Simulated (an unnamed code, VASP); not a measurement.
## Cross-check of La2O3 between VASP and the unnamed code

Aim: how closely do two programs agree when they are given the same cell, functional and k mesh? The cell is taken from a series of runs on this material, whose earlier steps may have relaxed, scaled, displaced or heated it; both programs get it as it stands.

Calculated with the unnamed code; plane waves, with VASP 6.6.1 beside it; LDA.

## (1) Set-up

It takes space group P-3m1 (No. 164, trigonal). Conventional cell: a = 4.038 Å, b = 4.038 Å, c = 5.617 Å, α = 90.00°, β = 90.00°, γ = 120.00°. Nearest to O lie 4 La at 2.34 to 2.40 Å. Nearest to O lie 6 La at 2.69 Å. La has 7 O at 2.34 to 2.69 Å nearest. Farther neighbours and most contacts between anions are not listed.

Structure file:

```cif
data_structure
_symmetry_space_group_name_H-M 'P 1'
_symmetry_Int_Tables_number 1
_cell_length_a 4.0384
_cell_length_b 4.0384
_cell_length_c 5.6172
_cell_angle_alpha 90.000
_cell_angle_beta 90.000
_cell_angle_gamma 120.000
_cell_volume 79.34
loop_
_atom_site_label
_atom_site_type_symbol
_atom_site_fract_x
_atom_site_fract_y
_atom_site_fract_z
_atom_site_occupancy
O1 O 0.66667 0.33333 0.34344 1
O2 O 0.33333 0.66667 0.65656 1
O3 O 0.00000 0.00000 0.00000 1
La4 La 0.66667 0.33333 0.76005 1
La5 La 0.33333 0.66667 0.23995 1
```

## (2) VASP: zone-centre phonons, LDA

Second derivatives magnify differences that forces hide, and they need a tight electronic threshold.

Lines of VASP's logs that name or quote its potential files are left out.

File INCAR:

```
SYSTEM = La2O3
PREC = Accurate
ENCUT = 600
EDIFF = 1E-08
NELM = 200
ISMEAR = 0
SIGMA = 0.01
LREAL = .FALSE.
ALGO = Normal
GGA = PW92
NBANDS = 26
LASPH = .TRUE.
LORBIT = 11
LWAVE = .FALSE.
LCHARG = .FALSE.
ISIF = 2
IBRION = 8
LEPSILON = .TRUE.
GGA_COMPAT = .FALSE.
EFERMI = MIDGAP
LMAXMIX = 6
KPAR = 2
```

File POSCAR:

```
La2O3
1.0
    4.0384308095      0.0000000000      0.0000000000
   -2.0192154047      3.4973836724      0.0000000000
    0.0000000000      0.0000000000      5.6172159178
O La
3 2
Direct
    0.6666666667      0.3333333333      0.3434402724
    0.3333333334      0.6666666666      0.6565597276
    0.0000000000      1.0000000000      0.0000000000
    0.6666666667      0.3333333333      0.7600477391
    0.3333333334      0.6666666666      0.2399522609
```

File KPOINTS:

```
Automatic mesh
0
Gamma
9 9 4
0 0 0
```

Potentials, in the order of the species: O and La (LDA family, release 64).

Started as:

```bash
$ mpirun -np 2 vasp_std
```

Numbers of over 12 decimals in the logs are rounded to 6 here.

The log of the run:

```text
[banner, memory and clock lines left out]
running    2 mpi-ranks, on    1 nodes
 distrk:  each k-point on    1 cores,    2 groups
 distr:  one band on    1 cores,    1 groups

 POSCAR found type information on POSCAR O La
 POSCAR found :  2 types and       5 ions
|                                                                             |
|               ----> ADVICE to this user running VASP <----                  |
|                                                                             |
|     You enforced a specific xc type in the INCAR file but a different       |
|     [... a line on the potential file left out ...]
|     I HOPE YOU KNOW WHAT YOU ARE DOING!                                     |
|                                                                             |

 LDA part: xc-table for (Slater(with rela. corr.)+PW92), standard interpolation
 POSCAR, INCAR and KPOINTS ok, starting setup
 FFT: planning ... GRIDC
 FFT: planning ... GRID_SOFT
 FFT: planning ... GRID
 WAVECAR not read
 entering main loop
       N       E                     dE             d eps       ncg     rms          rms(c)
DAV:   1     0.474163297187E+03    0.47416E+03   -0.17158E+04  2332   0.268E+03
DAV:   2     0.852525430286E+02   -0.38891E+03   -0.37706E+03  3124   0.386E+02
DAV:   3    -0.339155711074E+02   -0.11917E+03   -0.11638E+03  3812   0.208E+02
DAV:   4    -0.502705688337E+02   -0.16355E+02   -0.16326E+02  3848   0.824E+01
DAV:   5    -0.512559932777E+02   -0.98542E+00   -0.98480E+00  3816   0.235E+01    0.145E+01
DAV:   6    -0.460255438755E+02    0.52304E+01   -0.49043E+01  3480   0.405E+01    0.771E+00
DAV:   7    -0.458526532553E+02    0.17289E+00   -0.57253E+00  4344   0.235E+01    0.342E+00
DAV:   8    -0.457722552527E+02    0.80398E-01   -0.60936E-01  3776   0.606E+00    0.116E+00
DAV:   9    -0.457531870333E+02    0.19068E-01   -0.88788E-02  4000   0.230E+00    0.365E-01
DAV:  10    -0.457539818012E+02   -0.79477E-03   -0.26077E-02  3800   0.108E+00    0.182E-01
DAV:  11    -0.457543642420E+02   -0.38244E-03   -0.92377E-03  4168   0.695E-01    0.138E-01
DAV:  12    -0.457541352318E+02    0.22901E-03   -0.34381E-03  3760   0.358E-01    0.380E-02
DAV:  13    -0.457541501879E+02   -0.14956E-04   -0.79851E-04  3952   0.188E-01    0.310E-02
DAV:  14    -0.457541359248E+02    0.14263E-04   -0.12898E-04  3976   0.991E-02    0.466E-03
DAV:  15    -0.457541366973E+02   -0.77250E-06   -0.74101E-06  3432   0.206E-02    0.247E-03
DAV:  16    -0.457541367552E+02   -0.57859E-07   -0.93750E-07  4336   0.821E-03    0.116E-03
DAV:  17    -0.457541367625E+02   -0.73269E-08   -0.50437E-08  3120   0.171E-03
   1 F= -.45754137E+02 E0= -.45754137E+02  d E =0.000000E+00
 Linear response reoptimize wavefunctions to high precision
DAV:   1    -0.457541367576E+02    0.49226E-08   -0.28003E-08  3560   0.143E-03
DAV:   2    -0.457541367579E+02   -0.29058E-09   -0.28722E-09  2408   0.610E-04
DAV:   3    -0.457541367579E+02   -0.61391E-10   -0.60583E-10  2344   0.432E-04
 Linear response G [H, r] |phi>, progress :
  Direction:   1
       N       E                     dE             d eps       ncg     rms
RMM:   1    -0.146969885029E+03   -0.14697E+03    0.70465E+02  3740   0.291E+02
RMM:   2    -0.126466142772E+03    0.20504E+02   -0.10894E+02  3813   0.995E+01
RMM:   3    -0.137494922622E+03   -0.11029E+02   -0.89624E+01  5341   0.358E+01
RMM:   4    -0.139333717746E+03   -0.18388E+01   -0.91357E+00  5692   0.142E+01
RMM:   5    -0.140081699018E+03   -0.74798E+00   -0.34405E+00  5872   0.688E+00
RMM:   6    -0.140330081012E+03   -0.24838E+00   -0.10367E+00  5881   0.417E+00
RMM:   7    -0.140408939653E+03   -0.78859E-01   -0.34794E-01  5732   0.239E+00
RMM:   8    -0.140437629721E+03   -0.28690E-01   -0.13233E-01  5569   0.150E+00
RMM:   9    -0.140448401277E+03   -0.10772E-01   -0.56945E-02  5541   0.945E-01
RMM:  10    -0.140452492843E+03   -0.40916E-02   -0.22524E-02  5428   0.640E-01
RMM:  11    -0.140454556302E+03   -0.20635E-02   -0.26514E-02  5276   0.446E-01
RMM:  12    -0.140455145270E+03   -0.58897E-03   -0.25439E-02  5136   0.338E-01
RMM:  13    -0.140455610753E+03   -0.46548E-03   -0.97918E-03  5038   0.259E-01
RMM:  14    -0.140455701631E+03   -0.90879E-04   -0.83859E-03  5001   0.224E-01
RMM:  15    -0.140456016851E+03   -0.31522E-03   -0.86963E-03  5004   0.199E-01
RMM:  16    -0.140456052098E+03   -0.35247E-04   -0.56714E-03  4984   0.187E-01
RMM:  17    -0.140456234674E+03   -0.18258E-03   -0.72658E-03  4971   0.176E-01
RMM:  18    -0.140456248474E+03   -0.13801E-04   -0.56294E-03  4982   0.170E-01
RMM:  19    -0.140456352144E+03   -0.10367E-03   -0.57943E-03  4982   0.166E-01
RMM:  20    -0.140456340119E+03    0.12025E-04   -0.58090E-03  4990   0.164E-01
 Linear response G [H, r] |phi>, progress :
  Direction:   2
       N       E                     dE             d eps       ncg     rms
[...]
force on displaced ion       1 direction 3 :   0.000   0.000  -7.940
 Born effective charge ion    1 direction 3 :   0.000   0.000  -2.827
 Linear response progress:
  Degree of freedom:   3/  6
       N       E                     dE             d eps       ncg     rms          rms(c)
RMM:   1    -0.367107097211E+00   -0.36711E+00    0.19013E-01 11589   0.277E+00
RMM:   2    -0.356896930192E+00    0.10210E-01   -0.14936E-02  8623   0.906E-01    0.107E-01
[...]
Linear response progress:
  Degree of freedom:   4/  6
       N       E                     dE             d eps       ncg     rms          rms(c)
RMM:   1    -0.373232119758E+00   -0.37323E+00    0.19267E-01  5107   0.271E+00
RMM:   2    -0.364888966852E+00    0.83432E-02   -0.11715E-02  4015   0.793E-01    0.106E-01
RMM:   3    -0.366944305119E+00   -0.20553E-02   -0.49791E-03  3687   0.288E-01    0.566E-02
RMM:   4    -0.367977917290E+00   -0.10336E-02   -0.11977E-03  4236   0.254E-01    0.205E-02
RMM:   5    -0.368049815328E+00   -0.71898E-04   -0.55182E-04  5021   0.781E-02    0.138E-02
RMM:   6    -0.368046955388E+00    0.28599E-05   -0.10525E-04  4863   0.396E-02    0.792E-03
RMM:   7    -0.368043212208E+00    0.37432E-05   -0.68585E-05  5148   0.237E-02    0.312E-03
RMM:   8    -0.368058969399E+00   -0.15757E-04   -0.38515E-05  5167   0.152E-02    0.188E-03
RMM:   9    -0.368053529490E+00    0.54399E-05   -0.26422E-05  5398   0.898E-03    0.536E-04
RMM:  10    -0.368052334641E+00    0.11948E-05   -0.19635E-05  5249   0.609E-03    0.393E-04
RMM:  11    -0.368052412174E+00   -0.77533E-07   -0.13928E-05  5339   0.431E-03    0.376E-04
RMM:  12    -0.368051797858E+00    0.61432E-06   -0.86203E-06  5117   0.342E-03    0.403E-04
RMM:  13    -0.368051006039E+00    0.79182E-06   -0.60589E-06  5074   0.295E-03    0.510E-04
RMM:  14    -0.368051135642E+00   -0.12960E-06   -0.44328E-06  4815   0.292E-03    0.184E-04
[...]
RMM:  22    -0.368050610753E+00    0.32206E-07   -0.44677E-07  4957   0.225E-03    0.103E-05
RMM:  23    -0.368050605202E+00    0.55504E-08   -0.34333E-07  4991   0.225E-03    0.280E-06
RMM:  24    -0.368050593806E+00    0.11397E-07   -0.29678E-07  4999   0.226E-03    0.366E-06
RMM:  25    -0.368050590170E+00    0.36354E-08   -0.20735E-07  5021   0.226E-03    0.792E-06
RMM:  26    -0.368050600101E+00   -0.99309E-08   -0.16782E-07  5031   0.226E-03    0.102E-05
RMM:  27    -0.368050600121E+00   -0.20147E-10   -0.13039E-07  5013   0.226E-03    0.944E-06
RMM:  28    -0.368050599781E+00    0.33999E-09   -0.10464E-07  5061   0.226E-03    0.989E-06
RMM:  29    -0.368050599587E+00    0.19451E-09   -0.32742E-08  5059   0.227E-03    0.100E-05
 first order change of Fermi-energy   0.30390E-04
 force on displaced ion       3 direction 3 :  -0.000   0.000  -5.283
 Born effective charge ion    3 direction 3 :   0.000  -0.000  -2.400
 Linear response progress:
  Degree of freedom:   5/  6
       N       E                     dE             d eps       ncg     rms          rms(c)
RMM:   1    -0.225318228961E+00   -0.22532E+00   -0.13542E+00 12249   0.383E+01
RMM:   3    -0.254674581963E+00   -0.42746E-02   -0.28580E-02 20693   0.782E-01    0.910E-02
RMM:   4    -0.255476244039E+00   -0.80166E-03   -0.48192E-03 22448   0.318E-01    0.717E-02
RMM:   5    -0.256625799150E+00   -0.11496E-02   -0.14431E-03 20781   0.221E-01    0.167E-02
RMM:   6    -0.256923357903E+00   -0.29756E-03   -0.85532E-04 23736   0.119E-01    0.931E-03
RMM:   7    -0.256926779694E+00   -0.34218E-05   -0.35598E-04 23053   0.767E-02    0.841E-03
RMM:   8    -0.257049934784E+00   -0.12316E-03   -0.17877E-04 23378   0.484E-02    0.379E-03
RMM:   9    -0.257106163375E+00   -0.56229E-04   -0.20372E-04 22853   0.337E-02    0.220E-03
RMM:  10    -0.257145192229E+00   -0.39029E-04   -0.24362E-04 22712   0.242E-02    0.883E-04
RMM:  11    -0.257164519696E+00   -0.19327E-04   -0.23871E-04 22266   0.178E-02    0.558E-04
RMM:  12    -0.257153381920E+00    0.11138E-04   -0.20979E-04 21769   0.136E-02    0.828E-04
RMM:  13    -0.257157605058E+00   -0.42231E-05   -0.18167E-04 21458   0.108E-02    0.928E-04
RMM:  14    -0.257150883291E+00    0.67218E-05   -0.14717E-04 20969   0.924E-03    0.182E-03
RMM:  15    -0.257156815361E+00   -0.59321E-05   -0.12671E-04 21120   0.781E-03    0.145E-03
RMM:  16    -0.257162667190E+00   -0.58518E-05   -0.10386E-04 20606   0.715E-03    0.114E-03
RMM:  17    -0.257164211937E+00   -0.15447E-05   -0.88228E-05 20512   0.640E-03    0.117E-03
RMM:  18    -0.257164694153E+00   -0.48222E-06   -0.74079E-05 20473   0.599E-03    0.124E-03
 first order change of Fermi-energy   0.84249E-05
 force on displaced ion       4 direction 1 :  -5.316   0.001   0.004
 Born effective charge ion    4 direction 1 :   4.167   0.000  -0.000
 Linear response progress:
  Degree of freedom:   6/  6
       N       E                     dE             d eps       ncg     rms          rms(c)
RMM:   1    -0.265377206146E+00   -0.26538E+00   -0.12624E+00  3063   0.383E+01
RMM:   2    -0.292639879395E+00   -0.27263E-01   -0.93936E-02  3731   0.295E+00    0.153E-01
RMM:   3    -0.297184417745E+00   -0.45445E-02   -0.32808E-02  4479   0.939E-01    0.118E-01
RMM:   4    -0.298077595316E+00   -0.89318E-03   -0.51036E-03  5477   0.360E-01    0.941E-02
RMM:   5    -0.299287606881E+00   -0.12100E-02   -0.19904E-03  4655   0.315E-01    0.287E-02
RMM:   6    -0.299462881599E+00   -0.17527E-03   -0.11087E-03  5848   0.140E-01    0.184E-02
RMM:   7    -0.299629646752E+00   -0.16677E-03   -0.49900E-04  5379   0.114E-01    0.197E-02
RMM:   8    -0.299693567016E+00   -0.63920E-04   -0.20214E-04  5457   0.759E-02    0.101E-02
RMM:   9    -0.299748963432E+00   -0.55396E-04   -0.10051E-04  5879   0.411E-02    0.825E-03
RMM:  10    -0.299807739835E+00   -0.58776E-04   -0.50430E-05  5693   0.284E-02    0.559E-03
RMM:  11    -0.299893634529E+00   -0.85895E-04   -0.24271E-05  5525   0.216E-02    0.264E-03
RMM:  12    -0.299875269653E+00    0.18365E-04   -0.98739E-06  5451   0.153E-02    0.142E-03
RMM:  13    -0.299882082665E+00   -0.68130E-05   -0.39054E-06  5559   0.112E-02    0.112E-03
RMM:  14    -0.299888354105E+00   -0.62714E-05   -0.52933E-06  5238   0.941E-03    0.852E-04
RMM:  15    -0.299888099843E+00    0.25426E-06   -0.14458E-06  5382   0.781E-03    0.770E-04
RMM:  16    -0.299898053483E+00   -0.99536E-05   -0.29807E-06  5003   0.743E-03    0.443E-04
RMM:  17    -0.299893392112E+00    0.46614E-05   -0.11870E-06  5236   0.657E-03    0.161E-04
RMM:  18    -0.299893891637E+00   -0.49953E-06   -0.20499E-07  4950   0.602E-03    0.197E-04
RMM:  19    -0.299895313873E+00   -0.14222E-05   -0.16894E-07  5155   0.576E-03    0.117E-04
RMM:  20    -0.299895310024E+00    0.38489E-08    0.31361E-08  5001   0.560E-03    0.192E-04
 first order change of Fermi-energy  -0.13972E+00
 force on displaced ion       4 direction 3 :   0.000  -0.000 -13.650
 Born effective charge ion    4 direction 3 :   0.000  -0.000   4.032
 Born effective charges drift removed
 Linear response finished
```

(Part 1 of 3 ends here.)

[Lines on the potential files, build, host, timing and source positions are cut from VASP's logs without a mark.]

[Logs are printed without paths, hosts, clocks, repeated set-up lines and the standing remarks that a program may print on its own settings, such as how far it seeks lower states.]

[Hosts, paths, dates, database ids (printed as entryN), source tags and the programs' standing remarks are cut or masked in the printed files.]

[VASP runs that did not converge can be left out without a line of their own.]
